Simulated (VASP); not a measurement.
# TiRh (Pm-3m) in VASP: notebook

Runs on TiRh. Level: PBEsol. Tasks: single point.

Everything below comes from runs of VASP 6.6.1. Logs are shortened: lines on timing, memory, paths and dates and some standing lists are left out, and cuts for length are marked.

## Step 1: The structure

The structure is cubic, space group Pm-3m (No. 221). Conventional cell: a = 3.052 Å, b = 3.052 Å, c = 3.052 Å, α = 90.00°, β = 90.00°, γ = 90.00°. Ti (site symmetry m-3m) is surrounded by 8 Rh at 2.64 Å. Around Rh (site symmetry m-3m) lie 8 Ti at 2.64 Å.

The cell comes from a database or a generator and needn't be the stable form of this composition.

## Step 2: Single point, PBEsol

The input, INCAR:

```
ALGO = Normal
EDIFF = 1E-7
ENCUT = 520
GGA = PS
ISIF = 2
ISMEAR = -1
LASPH = T
LCHARG = F
LREAL = F
LWAVE = F
NBANDS = 20
NELM = 60
PREC = Accurate
SIGMA = 0.15
```

The input, KPOINTS:

```
k-points
0
Gamma
  9 9 9
```

The input, POSCAR:

```
TiRh
1.0
    3.0516086050      0.0000000000      0.0000000000
    0.0000000000      3.0516086050      0.0000000000
    0.0000000000      0.0000000000      3.0516086050
Ti Rh
1 1
Direct
    0.5000000000      0.5000000000      0.5000000000
    0.0000000000      0.0000000000      0.0000000000
```

Potentials or basis: VASP PAW PBE potentials, release 64 (Ti_sv, Rh_pv).

Command:

```
$ cat potpaw_PBE.64/Ti_sv/POTCAR potpaw_PBE.64/Rh_pv/POTCAR > POTCAR
$ mpirun -np 1 vasp_std > vasp.out
```

OUTCAR:

```text
EDIFF = 1E-7
   ENCUT = 520
   GGA = PS
   ISIF = 2
   ISMEAR = -1
   LASPH = T
   LREAL = F
   NELM = 60
   PREC = Accurate

 ion  position               nearest neighbor table
   1  0.500  0.500  0.500-   2 2.64   2 2.64   2 2.64   2 2.64   2 2.64   2 2.64   2 2.64   2 2.64

   2  0.000  0.000  0.000-   1 2.64   1 2.64   1 2.64   1 2.64   1 2.64   1 2.64   1 2.64   1 2.64

  LATTYP: Found a simple cubic cell.
 ALAT       =     3.0516086050

  Lattice vectors:

 A1 = (   3.0516086050,   0.0000000000,   0.0000000000)
 A2 = (   0.0000000000,   3.0516086050,   0.0000000000)
 A3 = (   0.0000000000,   0.0000000000,   3.0516086050)

Analysis of symmetry for initial positions (statically):
=====================================================================
 Subroutine PRICEL returns:
 Original cell was already a primitive cell.

 Routine SETGRP: Setting up the symmetry group for a
 simple cubic supercell.

 Subroutine GETGRP returns: Found 48 space group operations
 (whereof 48 operations were pure point group operations)
 out of a pool of 48 trial point group operations.

The static configuration has the point symmetry O_h .

Analysis of symmetry for dynamics (positions and initial velocities):
=====================================================================
 Subroutine PRICEL returns:
 Original cell was already a primitive cell.

 Routine SETGRP: Setting up the symmetry group for a
 simple cubic supercell.

 Subroutine GETGRP returns: Found 48 space group operations
 (whereof 48 operations were pure point group operations)
 out of a pool of 48 trial point group operations.

The dynamic configuration has the point symmetry O_h .

 Subroutine INISYM returns: Found 48 space group operations
 (whereof 48 operations are pure point group operations),
 and found     1 'primitive' translations

----------------------------------------------------------------------------------------

                                     Primitive cell

  volume of cell :      28.4175

  direct lattice vectors                    reciprocal lattice vectors
     3.051608605  0.000000000  0.000000000     0.327696022  0.000000000  0.000000000
     0.000000000  3.051608605  0.000000000     0.000000000  0.327696022  0.000000000
     0.000000000  0.000000000  3.051608605     0.000000000  0.000000000  0.327696022

  length of vectors
     3.051608605  3.051608605  3.051608605     0.327696022  0.327696022  0.327696022

  position of ions in fractional coordinates (direct lattice)
     0.500000000  0.500000000  0.500000000
     0.000000000  0.000000000  0.000000000

  ion indices of the primitive-cell ions
   primitive index   ion index
                 1           1
                 2           2

----------------------------------------------------------------------------------------

 KPOINTS: k-points

Automatic generation of k-mesh.
 Grid dimensions read from file:
 generate k-points for:    9    9    9

 Generating k-lattice:

  Cartesian coordinates                     Fractional coordinates (reciprocal lattice)
     0.036410669  0.000000000  0.000000000     0.111111111  0.000000000  0.000000000
     0.000000000  0.036410669  0.000000000     0.000000000  0.111111111  0.000000000
     0.000000000  0.000000000  0.036410669     0.000000000  0.000000000  0.111111111

  Length of vectors
     0.036410669  0.036410669  0.036410669

  Shift w.r.t. Gamma in fractional coordinates (k-lattice)
     0.000000000  0.000000000  0.000000000

 Subroutine IBZKPT returns following result:
 ===========================================

 Found     35 irreducible k-points:

 Following reciprocal coordinates:
            Coordinates               Weight
  0.000000  0.000000  0.000000      1.000000
  0.111111  0.000000  0.000000      6.000000
  0.222222  0.000000  0.000000      6.000000
  0.333333  0.000000  0.000000      6.000000
  0.444444  0.000000  0.000000      6.000000
  0.111111  0.111111  0.000000     12.000000
[... 16 lines left out ...]
  0.333333  0.333333  0.111111     24.000000
  0.444444  0.333333  0.111111     48.000000
 [... further k-points ...]
   k-points           NKPTS =     35   k-points in BZ     NKDIM =     35   number of bands    NBANDS=     20
   number of dos      NEDOS =    301   number of ions     NIONS =      2
   total plane-waves  NPLWV =  13824
   dimension x,y,z NGX =    24 NGY =   24 NGZ =   24
   dimension x,y,z NGXF=    48 NGYF=   48 NGZF=   48
   ions per type =               1   1
   NGX,Y,Z   is equivalent  to a cutoff of  13.07, 13.07, 13.07 a.u.
   NGXF,Y,Z  is equivalent  to a cutoff of  26.15, 26.15, 26.15 a.u.
 SYSTEM =  unknown system
   PREC   = accura    normal or accurate (medium, high low for compatibility)
   ISTART =      0    job   : 0-new  1-cont  2-samecut
   ICHARG =      2    charge: 1-file 2-atom 10-const
   ISPIN  =      1    spin polarized calculation?
   LNONCOLLINEAR =      F non collinear calculations
   LSORBIT =      F    spin-orbit coupling
   LASPH  =      T    aspherical Exc in radial PAW
   ENCUT  =  520.0 eV  38.22 Ry    6.18 a.u.   5.67  5.67  5.67*2*pi/ulx,y,z
   NELM   =     60;   NELMIN=  2; NELMDL= -5     # of ELM steps
   EDIFF  = 0.1E-06   stopping-criterion for ELM
   LREAL  =      F    real-space projection
   EDIFFG = 0.1E-05   stopping-criterion for IOM
   NSW    =      0    number of steps for IOM
   IBRION =     -1    ionic relax: 0-MD 1-quasi-New 2-CG
   NFREE  =      0    steps in history (QN), initial steepest desc. (CG)
   ISIF   =      2    stress and relaxation
   ISYM   =      2    0-nonsym 1-usesym 2-fastsym
   POTIM  = 0.5000    time-step for ionic-motion
   TEBEG  =    0.0;   TEEND  =   0.0 temperature during run
   PSTRESS=    0.0 pullay stress
   NELECT =      27.0000    total number of electrons
   NUPDOWN=      -1.0000    fix difference up-down
   EMIN   =  10.00;   EMAX   =-10.00  energy-range for DOS
   EFERMI =   0.00;   METHOD = LEGACY
   ISMEAR =    -1;   SIGMA  =   0.15  broadening in eV -4-tet -1-fermi 0-gaus
   EFERMI_NEDOS =   21; number of points for ismear=-14 and -15
   IALGO  =     38    algorithm
   IMIX   =      4    mixing-type and parameters
     AMIX     =   0.40;   BMIX     =  1.00
     AMIX_MAG =   1.60;   BMIX_MAG =  1.00
  volume/ion in A,a.u.               =      14.21        95.89
  Fermi-wavevector in a.u.,A,eV,Ry     =   1.609412  3.041348 35.241909  2.590207
  Thomas-Fermi vector in A             =   2.705126
   LORBIT       =      0    0 simple, 1 ext, 2 COOP (PROOUT), +10 PAW based schemes
   GGA     = PS    functional components
   LHFCALC =     F    Hartree Fock is set to
   AEXX    =    0.0000 exact exchange contribution
   IVDW    =     0    specifies the selected vdW correction
   LEPSILON=     F    determine dielectric tensor
   LRPA    =     F    only Hartree local field effects (RPA)
 non-spin polarized calculation
  energy-cutoff  :      520.00
  volume of cell :       28.42
 maximum number of plane-waves:       784
 NGX is ok and might be reduce to    24
   NGX = 11   NGY = 11   NGZ = 11

 number of electron      27.0000010 magnetization

 Free energy of the ion-electron system (eV)
  ---------------------------------------------------
  ext. energy  EPLUGINS =         0.00000000
  ---------------------------------------------------
  free energy    TOTEN  =       -18.01099882 eV

  energy without entropy =      -17.82122516  energy(sigma->0) =      -17.91611199

 E-fermi :  11.4490     XC(G=0): -13.3220

 val. band max:       11.3525740557   @ k =   0.3333   0.1111   0.1111
 cond. band min:      11.4594732544   @ k =   0.4444   0.3333   0.2222
 fundamental gap:      0.1068991987
 Fermi energy:        11.4489515044

 k-point     1 :       0.0000    0.0000    0.0000
  band No.  band energies     occupation
      1     -45.7790      2.00000
      2     -35.4470      2.00000
      3     -35.4470      2.00000
      4     -35.4470      2.00000
      5     -22.0029      2.00000
      6     -22.0029      2.00000
[... 12 lines left out ...]
     19      20.3446      0.00000
     20      20.3446      0.00000

 k-point     2 :       0.1111    0.0000    0.0000
  band No.  band energies     occupation
      1     -45.7767      2.00000
      2     -35.4582      2.00000
      3     -35.4455      2.00000
      4     -35.4455      2.00000
      5     -22.0342      2.00000
      6     -22.0024      2.00000
[... 12 lines left out ...]
     19      19.4109      0.00000
     20      21.0394      0.00000

 k-point     3 :       0.2222    0.0000    0.0000
  band No.  band energies     occupation
      1     -45.7710      2.00000
      2     -35.4866      2.00000
      3     -35.4418      2.00000
      4     -35.4418      2.00000
      5     -22.1127      2.00000
      6     -22.0010      2.00000
[... 12 lines left out ...]
     19      17.4976      0.00000
     20      22.7281      0.00000

 k-point     4 :       0.3333    0.0000    0.0000
  band No.  band energies     occupation
      1     -45.7645      2.00000
      2     -35.5187      2.00000
      3     -35.4375      2.00000
      4     -35.4375      2.00000
      5     -22.2010      2.00000
      6     -21.9995      2.00000
[... 12 lines left out ...]
     19      15.7276      0.00000
     20      24.8912      0.00000

 k-point     5 :       0.4444    0.0000    0.0000
  band No.  band energies     occupation
      1     -45.7603      2.00000
      2     -35.5395      2.00000
      3     -35.4348      2.00000
      4     -35.4348      2.00000
      5     -22.2580      2.00000
      6     -21.9985      2.00000
[... 12 lines left out ...]
     19      14.8712      0.00000
     20      27.1331      0.00000

 k-point     6 :       0.1111    0.1111    0.0000
  band No.  band energies     occupation
      1     -45.7743      2.00000
      2     -35.4590      2.00000
      3     -35.4551      2.00000
      4     -35.4441      2.00000
      5     -22.0385      2.00000
      6     -22.0272      2.00000
[... 12 lines left out ...]
     19      19.7500      0.00000
     20      20.3453      0.00000

 k-point     7 :       0.2222    0.1111    0.0000
  band No.  band energies     occupation
      1     -45.7683      2.00000
      2     -35.4864      2.00000
      3     -35.4537      2.00000
      4     -35.4404      2.00000
      5     -22.1103      2.00000
      6     -22.0286      2.00000
[... 12 lines left out ...]
     19      17.9437      0.00000
     20      21.6378      0.00000
[... 277 lines left out ...]
 k-point    20 :       0.2222    0.2222    0.1111
  band No.  band energies     occupation
      1     -45.7587      2.00000
      2     -35.4877      2.00000
      3     -35.4801      2.00000
      4     -35.4496      2.00000
      5     -22.1092      2.00000
      6     -22.0877      2.00000
[... 12 lines left out ...]
     19      18.7738      0.00000
     20      20.5060      0.00000

 k-point    21 :       0.3333    0.2222    0.1111
  band No.  band energies     occupation
      1     -45.7509      2.00000
      2     -35.5193      2.00000
      3     -35.4817      2.00000
      4     -35.4461      2.00000
      5     -22.1790      2.00000
      6     -22.0886      2.00000
[... 12 lines left out ...]
     19      17.0334      0.00000
     20      21.4334      0.00000

 k-point    22 :       0.4444    0.2222    0.1111
  band No.  band energies     occupation
      1     -45.7457      2.00000
      2     -35.5418      2.00000
      3     -35.4808      2.00000
      4     -35.4438      2.00000
      5     -22.2295      2.00000
      6     -22.0839      2.00000
[... 12 lines left out ...]
     19      15.4021      0.00000
     20      22.7471      0.00000

 k-point    23 :       0.3333    0.3333    0.1111
  band No.  band energies     occupation
      1     -45.7422      2.00000
      2     -35.5220      2.00000
      3     -35.5161      2.00000
      4     -35.4425      2.00000
      5     -22.1720      2.00000
      6     -22.1557      2.00000
[... 12 lines left out ...]
     19      16.8174      0.00000
     20      20.5277      0.00000

 k-point    24 :       0.4444    0.3333    0.1111
  band No.  band energies     occupation
      1     -45.7365      2.00000
      2     -35.5431      2.00000
      3     -35.5190      2.00000
      4     -35.4402      2.00000
      5     -22.2122      2.00000
      6     -22.1546      2.00000
[... 12 lines left out ...]
     19      15.6321      0.00000
     20      21.0736      0.00000

 [... further k-points ...]
[... 5 lines left out ...]
  --------------------------------------------------------------------------------------
  -------------------------------------------------------------------------------------
  Total        0.7951811      0.7951811      0.7951811      0.0000000     -0.0000000      0.0000000
  in kB       44.8322107     44.8322107     44.8322107      0.0000000     -0.0000000      0.0000000
  external PRESSURE =      44.8322107 kB  Pullay stress =       0.0000000 kB

 VOLUME and BASIS-vectors are now :
 -----------------------------------------------------------------------------
  energy-cutoff  :      520.00
  volume of cell :       28.42
      direct lattice vectors                 reciprocal lattice vectors
     3.051608605  0.000000000  0.000000000     0.327696022  0.000000000  0.000000000
     0.000000000  3.051608605  0.000000000     0.000000000  0.327696022  0.000000000
     0.000000000  0.000000000  3.051608605     0.000000000  0.000000000  0.327696022

 POSITION                                       TOTAL-FORCE (eV/Angst)
 -----------------------------------------------------------------------------------
      1.52580      1.52580      1.52580         0.000000      0.000000      0.000000
      0.00000      0.00000      0.00000         0.000000      0.000000      0.000000
 -----------------------------------------------------------------------------------
    total drift:                                0.000000      0.000000     -0.000000

  FREE ENERGIE OF THE ION-ELECTRON SYSTEM (eV)
  ---------------------------------------------------
  free  energy   TOTEN  =       -18.0109988182 eV

  energy  without entropy=      -17.8212251593  energy(sigma->0) =      -17.91611199
```

Run time: 20 s. Hardware: 1 thread of Intel Xeon Platinum 8488C (Sapphire Rapids), shared host; peak memory 0.15 GiB.

Results:

* Free energy: -18.0110 eV
* Pressure: 4.5 GPa
* Band gap on the k mesh: none (metal or under the smearing width)

Caveat: the PAW data sets were made with another functional, which shifts forces and pressure a little.

## Step 3: Single point, PBEsol

This run uses another cell than the first one, of 14.66 Å³/atom, 1.032 times its volume.

The input, INCAR:

```
ALGO = Normal ; EDIFF = 1E-6
ENCUT = 520 ; GGA = PS
ISIF = 2 ; ISMEAR = -1
LASPH = T ; LCHARG = F
LREAL = F ; LWAVE = F
NBANDS = 20 ; NELM = 100
PREC = Accurate ; SIGMA = 0.15
```

KPOINTS is that of step 2.

The input, POSCAR:

```
TiRh
1.0
    3.0837331616      0.0000000000      0.0000000000
    0.0000000000      3.0837331616      0.0000000000
    0.0000000000      0.0000000000      3.0837331616
Ti Rh
1 1
Direct
    0.5000000000      0.5000000000      0.5000000000
    0.0000000000      0.0000000000      0.0000000000
```

Potentials or basis: VASP PAW PBE potentials, release 64 (Ti_sv, Rh_pv).

Command:

```
$ cat potpaw_PBE.64/Ti_sv/POTCAR potpaw_PBE.64/Rh_pv/POTCAR > POTCAR
$ mpirun -np 1 vasp_std > vasp.out
```

Wall time 15 s (1 thread of Intel Xeon Platinum 8488C (Sapphire Rapids), shared host); peak memory 0.15 GiB.

Results (log left out):

```yaml
Free_energy: -18.0178 eV
Pressure: -2.1 GPa
Band_gap_on_the_k_mesh: none (metal or under the smearing width)
```

Levels at points of the mesh, in eV from the Fermi level:
| k point | band 9 | band 10 | band 11 | band 12 | band 13 | band 14 | band 15 | band 16 | band 17 | band 18 |
| --- | --- | --- | --- | --- | --- | --- | --- | --- | --- | --- |
| (0.00, 0.00, 0.00) | -5.36 | -5.36 | -2.41 | -2.41 | -2.41 | 0.83 | 0.83 | 2.58 | 2.58 | 2.58 |

Caveat: the PAW data sets were made with another functional, which shifts forces and pressure a little.

(Part 1 of 2 ends here.)
